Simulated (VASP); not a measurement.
# Hf3Ge in VASP: notebook

Runs on Hf3Ge. Level: PBE. Tasks: single point.

Everything below comes from runs of VASP 6.6.1. Logs are shortened: lines on timing, memory, paths and dates and some standing lists are left out, and cuts for length are marked.

**1. The cell of the first run**

The typed cell holds 8 atoms: a = 6.098 Å, b = 6.098 Å, c = 6.098 Å, α = 60.07°, β = 60.07°, γ = 60.07°.

The cell was generated, and may not be a known phase.

**2. Single point, PBE**

INCAR reads:

```
SYSTEM = Hf3Ge
PREC = Accurate ; ENCUT = 500
EDIFF = 1E-6 ; ISMEAR = 0
SIGMA = 0.2 ; LREAL = .FALSE.
LASPH = .TRUE. ; NELM = 120
ALGO = Normal ; ISIF = 2
LWAVE = .FALSE. ; LCHARG = .FALSE.
GGA = PE ; NBANDS = 54
GGA_COMPAT = .FALSE.
```

KPOINTS reads:

```
Automatic mesh
0
G
  3 3 3
  0 0 0
```

POSCAR reads:

```
Hf3Ge
1.0
    3.0524833209      1.7623520695      4.9764198566
   -3.0524833209      1.7623520695      4.9764198566
    0.0000000000     -3.5247041315      4.9764198593
Hf Ge
6 2
Direct
    0.7499986889      0.2500466169      0.7499986889
    0.7499986889      0.7499986889      0.2500466169
    0.2500466169      0.7499986889      0.7499986889
    0.2500013111      0.7499533831      0.2500013111
    0.7499533831      0.2500013111      0.2500013111
    0.2500013111      0.2500013111      0.7499533831
    0.2500005782      0.2500005782      0.2500005782
    0.7499994218      0.7499994218      0.7499994218
```

Potentials or basis: VASP PAW PBE potentials, release 64 (Hf_pv, Ge_d).

The run is started by

```bash
> cat potpaw_PBE.64/Hf_pv/POTCAR potpaw_PBE.64/Ge_d/POTCAR > POTCAR
> mpirun -np 1 vasp_std > vasp.out
```

OUTCAR:

```text
SYSTEM = Hf3Ge
   PREC = Accurate
   ENCUT = 500
   EDIFF = 1E-6
   ISMEAR = 0
   LREAL = .FALSE.
   LASPH = .TRUE.
   NELM = 120
   ISIF = 2
   GGA = PE

 ion  position               nearest neighbor table
   1  0.750  0.250  0.750-   8 3.05   6 3.05   5 3.05   6 3.05   5 3.05   8 3.05   2 3.05   3 3.05
                             7 3.05   7 3.05   2 3.05   3 3.05
   2  0.750  0.750  0.250-   8 3.05   5 3.05   4 3.05   5 3.05   4 3.05   8 3.05   1 3.05   3 3.05
                             7 3.05   7 3.05   3 3.05   1 3.05
   3  0.250  0.750  0.750-   8 3.05   6 3.05   4 3.05   6 3.05   4 3.05   8 3.05   2 3.05   1 3.05
                             7 3.05   7 3.05   2 3.05   1 3.05
   4  0.250  0.750  0.250-   7 3.05   2 3.05   3 3.05   2 3.05   3 3.05   7 3.05   6 3.05   5 3.05
                             8 3.05   8 3.05   6 3.05   5 3.05
   5  0.750  0.250  0.250-   7 3.05   2 3.05   1 3.05   2 3.05   1 3.05   7 3.05   6 3.05   4 3.05
                             8 3.05   8 3.05   6 3.05   4 3.05
   6  0.250  0.250  0.750-   7 3.05   3 3.05   1 3.05   3 3.05   1 3.05   7 3.05   5 3.05   4 3.05
                             8 3.05   8 3.05   4 3.05   5 3.05
   7  0.250  0.250  0.250-   4 3.05   5 3.05   6 3.05   4 3.05   5 3.05   6 3.05   3 3.05   1 3.05
                             1 3.05   3 3.05   2 3.05   2 3.05
   8  0.750  0.750  0.750-   1 3.05   3 3.05   2 3.05   1 3.05   3 3.05   2 3.05   5 3.05   4 3.05
                             4 3.05   5 3.05   6 3.05   6 3.05

  LATTYP: Found a trigonal (rhomboedric) cell.
 ALAT       =     6.0982205462
 COS(alpha) =     0.4988931481

  Lattice vectors:

 A1 = (   3.0524833209,   1.7623520695,   4.9764198566)
 A2 = (  -3.0524833209,   1.7623520695,   4.9764198566)
 A3 = (   0.0000000000,  -3.5247041315,   4.9764198593)

Analysis of symmetry for initial positions (statically):
=====================================================================
 Subroutine PRICEL returns:
 Original cell was already a primitive cell.

 Routine SETGRP: Setting up the symmetry group for a
 trigonal (rhombohedral) supercell.

 Subroutine GETGRP returns: Found 12 space group operations
 (whereof 12 operations were pure point group operations)
 out of a pool of 12 trial point group operations.

The static configuration has the point symmetry D_3d.

Analysis of symmetry for dynamics (positions and initial velocities):
=====================================================================
 Subroutine PRICEL returns:
 Original cell was already a primitive cell.

 Routine SETGRP: Setting up the symmetry group for a
 trigonal (rhombohedral) supercell.

 Subroutine GETGRP returns: Found 12 space group operations
 (whereof 12 operations were pure point group operations)
 out of a pool of 12 trial point group operations.

The dynamic configuration has the point symmetry D_3d.

 Subroutine INISYM returns: Found 12 space group operations
 (whereof 12 operations are pure point group operations),
 and found     1 'primitive' translations

----------------------------------------------------------------------------------------

                                     Primitive cell

  volume of cell :     160.6254

  direct lattice vectors                    reciprocal lattice vectors
     3.052483321  1.762352069  4.976419857     0.163801059  0.094570585  0.066982558
    -3.052483321  1.762352069  4.976419857    -0.163801059  0.094570585  0.066982558
     0.000000000 -3.524704132  4.976419859     0.000000000 -0.189141171  0.066982558

  length of vectors
     6.098220546  6.098220546  6.098220546     0.200651553  0.200651553  0.200651553

  position of ions in fractional coordinates (direct lattice)
     0.749998689  0.250046617  0.749998689
     0.749998689  0.749998689  0.250046617
     0.250046617  0.749998689  0.749998689
     0.250001311  0.749953383  0.250001311
     0.749953383  0.250001311  0.250001311
     0.250001311  0.250001311  0.749953383
     0.250000578  0.250000578  0.250000578
     0.749999422  0.749999422  0.749999422

  ion indices of the primitive-cell ions
   primitive index   ion index
                 1           1
                 2           2
                 3           3
                 4           4
                 5           5
                 6           6
                 7           7
                 8           8

----------------------------------------------------------------------------------------

 KPOINTS: Automatic mesh

Automatic generation of k-mesh.
 Grid dimensions read from file:
 generate k-points for:    3    3    3

 Generating k-lattice:

  Cartesian coordinates                     Fractional coordinates (reciprocal lattice)
     0.054600353  0.031523528  0.022327519     0.333333333  0.000000000 -0.000000000
    -0.054600353  0.031523528  0.022327519     0.000000000  0.333333333 -0.000000000
     0.000000000 -0.063047057  0.022327519     0.000000000  0.000000000  0.333333333

  Length of vectors
     0.066883851  0.066883851  0.066883851

  Shift w.r.t. Gamma in fractional coordinates (k-lattice)
     0.000000000  0.000000000  0.000000000

 Subroutine IBZKPT returns following result:
 ===========================================

 Found      6 irreducible k-points:

 Following reciprocal coordinates:
            Coordinates               Weight
  0.000000  0.000000  0.000000      1.000000
  0.333333  0.000000  0.000000      6.000000
  0.333333  0.333333  0.000000      6.000000
 -0.333333  0.333333  0.000000      6.000000
  0.333333  0.333333  0.333333      2.000000
 -0.333333  0.333333  0.333333      6.000000
   k-points           NKPTS =      6   k-points in BZ     NKDIM =      6   number of bands    NBANDS=     54
   number of dos      NEDOS =    301   number of ions     NIONS =      8
   total plane-waves  NPLWV = 110592
   dimension x,y,z NGX =    48 NGY =   48 NGZ =   48
   dimension x,y,z NGXF=    96 NGYF=   96 NGZF=   96
   ions per type =               6   2
   NGX,Y,Z   is equivalent  to a cutoff of  13.09, 13.09, 13.09 a.u.
   NGXF,Y,Z  is equivalent  to a cutoff of  26.17, 26.17, 26.17 a.u.
 SYSTEM =  Hf3Ge
   PREC   = accura    normal or accurate (medium, high low for compatibility)
   ISTART =      0    job   : 0-new  1-cont  2-samecut
   ICHARG =      2    charge: 1-file 2-atom 10-const
   ISPIN  =      1    spin polarized calculation?
   LNONCOLLINEAR =      F non collinear calculations
   LSORBIT =      F    spin-orbit coupling
   LASPH  =      T    aspherical Exc in radial PAW
   ENCUT  =  500.0 eV  36.75 Ry    6.06 a.u.  11.12 11.12 11.12*2*pi/ulx,y,z
   NELM   =    120;   NELMIN=  2; NELMDL= -5     # of ELM steps
   EDIFF  = 0.1E-05   stopping-criterion for ELM
   LREAL  =      F    real-space projection
   EDIFFG = 0.1E-04   stopping-criterion for IOM
   NSW    =      0    number of steps for IOM
   IBRION =     -1    ionic relax: 0-MD 1-quasi-New 2-CG
   NFREE  =      0    steps in history (QN), initial steepest desc. (CG)
   ISIF   =      2    stress and relaxation
   ISYM   =      2    0-nonsym 1-usesym 2-fastsym
   POTIM  = 0.5000    time-step for ionic-motion
   TEBEG  =    0.0;   TEEND  =   0.0 temperature during run
   PSTRESS=    0.0 pullay stress
   NELECT =      88.0000    total number of electrons
   NUPDOWN=      -1.0000    fix difference up-down
   EMIN   =  10.00;   EMAX   =-10.00  energy-range for DOS
   EFERMI =   0.00;   METHOD = LEGACY
   ISMEAR =     0;   SIGMA  =   0.20  broadening in eV -4-tet -1-fermi 0-gaus
   EFERMI_NEDOS =   21; number of points for ismear=-14 and -15
   IALGO  =     38    algorithm
   IMIX   =      4    mixing-type and parameters
     AMIX     =   0.40;   BMIX     =  1.00
     AMIX_MAG =   1.60;   BMIX_MAG =  1.00
  volume/ion in A,a.u.               =      20.08       135.49
  Fermi-wavevector in a.u.,A,eV,Ry     =   1.339567  2.531414 24.414820  1.794439
  Thomas-Fermi vector in A             =   2.467948
   LORBIT       =      0    0 simple, 1 ext, 2 COOP (PROOUT), +10 PAW based schemes
   GGA     = PE    functional components
   LHFCALC =     F    Hartree Fock is set to
   AEXX    =    0.0000 exact exchange contribution
   IVDW    =     0    specifies the selected vdW correction
   LEPSILON=     F    determine dielectric tensor
   LRPA    =     F    only Hartree local field effects (RPA)
 non-spin polarized calculation
 Gauss-broadening in eV      SIGMA  =   0.20
  energy-cutoff  :      500.00
  volume of cell :      160.63
 maximum number of plane-waves:      4097
 NGX is ok and might be reduce to    48
   NGX = 23   NGY = 23   NGZ = 23

 number of electron      88.0000018 magnetization

 Free energy of the ion-electron system (eV)
  ---------------------------------------------------
  ext. energy  EPLUGINS =         0.00000000
  ---------------------------------------------------
  free energy    TOTEN  =       -70.40790741 eV

  energy without entropy =      -70.11880700  energy(sigma->0) =      -70.26335720

 E-fermi :   5.8268     XC(G=0): -11.6012

 val. band max:        5.8071291148   @ k =  -0.3333   0.3333   0.3333
 cond. band min:       5.8551344041   @ k =   0.3333   0.0000   0.0000
 fundamental gap:      0.0480052893
 Fermi energy:         5.8267984799

 k-point     1 :       0.0000    0.0000    0.0000
  band No.  band energies     occupation
      1     -25.1152      2.00000
      2     -25.0049      2.00000
      3     -25.0049      2.00000
      4     -25.0036      2.00000
      5     -24.9871      2.00000
      6     -24.9871      2.00000
[... 46 lines left out ...]
     53       8.3171      0.00000
     54       8.6236      0.00000

 k-point     2 :       0.3333    0.0000    0.0000
  band No.  band energies     occupation
      1     -25.0382      2.00000
      2     -25.0026      2.00000
      3     -24.9171      2.00000
      4     -24.9155      2.00000
      5     -24.8631      2.00000
      6     -24.8608      2.00000
[... 46 lines left out ...]
     53       8.7872      0.00000
     54       8.9027      0.00000
[... 169 lines left out ...]
     53       8.7719      0.00000
     54       8.8941      0.00000

 k-point     6 :      -0.3333    0.3333    0.3333
  band No.  band energies     occupation
      1     -24.9622      2.00000
      2     -24.9054      2.00000
      3     -24.8715      2.00000
      4     -24.8138      2.00000
      5     -24.7895      2.00000
      6     -24.7850      2.00000
[... 46 lines left out ...]
     53       8.4681      0.00000
     54       8.6172      0.00000

------------------------ aborting loop because EDIFF is reached ----------------------------------------

  FORCE on cell =-STRESS in cart. coord.  units (eV):
  Direction    XX          YY          ZZ          XY          YZ          ZX
  --------------------------------------------------------------------------------------
  -------------------------------------------------------------------------------------
  Total       -0.4779658     -0.4779658     -0.2617959      0.0000000      0.0000000      0.0000000
  in kB       -4.7675266     -4.7675266     -2.6113148      0.0000000      0.0000000      0.0000000
  external PRESSURE =      -4.0487893 kB  Pullay stress =       0.0000000 kB

 VOLUME and BASIS-vectors are now :
 -----------------------------------------------------------------------------
  energy-cutoff  :      500.00
  volume of cell :      160.63
      direct lattice vectors                 reciprocal lattice vectors
     3.052483321  1.762352069  4.976419857     0.163801059  0.094570585  0.066982558
    -3.052483321  1.762352069  4.976419857    -0.163801059  0.094570585  0.066982558
     0.000000000 -3.524704132  4.976419859     0.000000000 -0.189141171  0.066982558

 POSITION                                       TOTAL-FORCE (eV/Angst)
 -----------------------------------------------------------------------------------
      1.52610     -0.88109      8.70895         0.000551     -0.000318     -0.000613
      0.00000      1.76218      8.70895        -0.000000      0.000637     -0.000613
     -1.52610     -0.88109      8.70895        -0.000551     -0.000318     -0.000613
     -1.52610      0.88109      6.22031        -0.000551      0.000318      0.000613
      1.52610      0.88109      6.22031         0.000551      0.000318      0.000613
      0.00000     -1.76218      6.22031        -0.000000     -0.000637      0.000613
      0.00000      0.00000      3.73232        -0.000000     -0.000000     -0.000602
      0.00000      0.00000     11.19694        -0.000000      0.000000      0.000602
 -----------------------------------------------------------------------------------
    total drift:                                0.000000     -0.000000      0.000000

  FREE ENERGIE OF THE ION-ELECTRON SYSTEM (eV)
  ---------------------------------------------------
  free  energy   TOTEN  =       -70.4079074065 eV

  energy  without entropy=      -70.1188070004  energy(sigma->0) =      -70.26335720
```

It took 62 s on 1 thread of Intel Xeon 8481C, shared host; peak memory 0.32 GiB.

What came out:

| Property | Result |
| --- | --- |
| Free energy | -70.4079 eV |
| Pressure | -0.4 GPa |
| Band gap on the k mesh | zero (bands 44 and 45 overlap by 0.98 eV) |

Stress tensor (GPa, compression positive):
```
-0.48  0.00  0.00
 0.00 -0.48  0.00
 0.00  0.00 -0.26
```

Caveat: the k points lie up to 0.42 Å⁻¹ apart, too coarse for converged energies and pressures of a metal; spin-orbit coupling is left out, which moves the levels of the heavy elements.

(Continued in part 2 of 2.)

The gap in the log of VASP goes by the Fermi energy; the results here count the filled bands.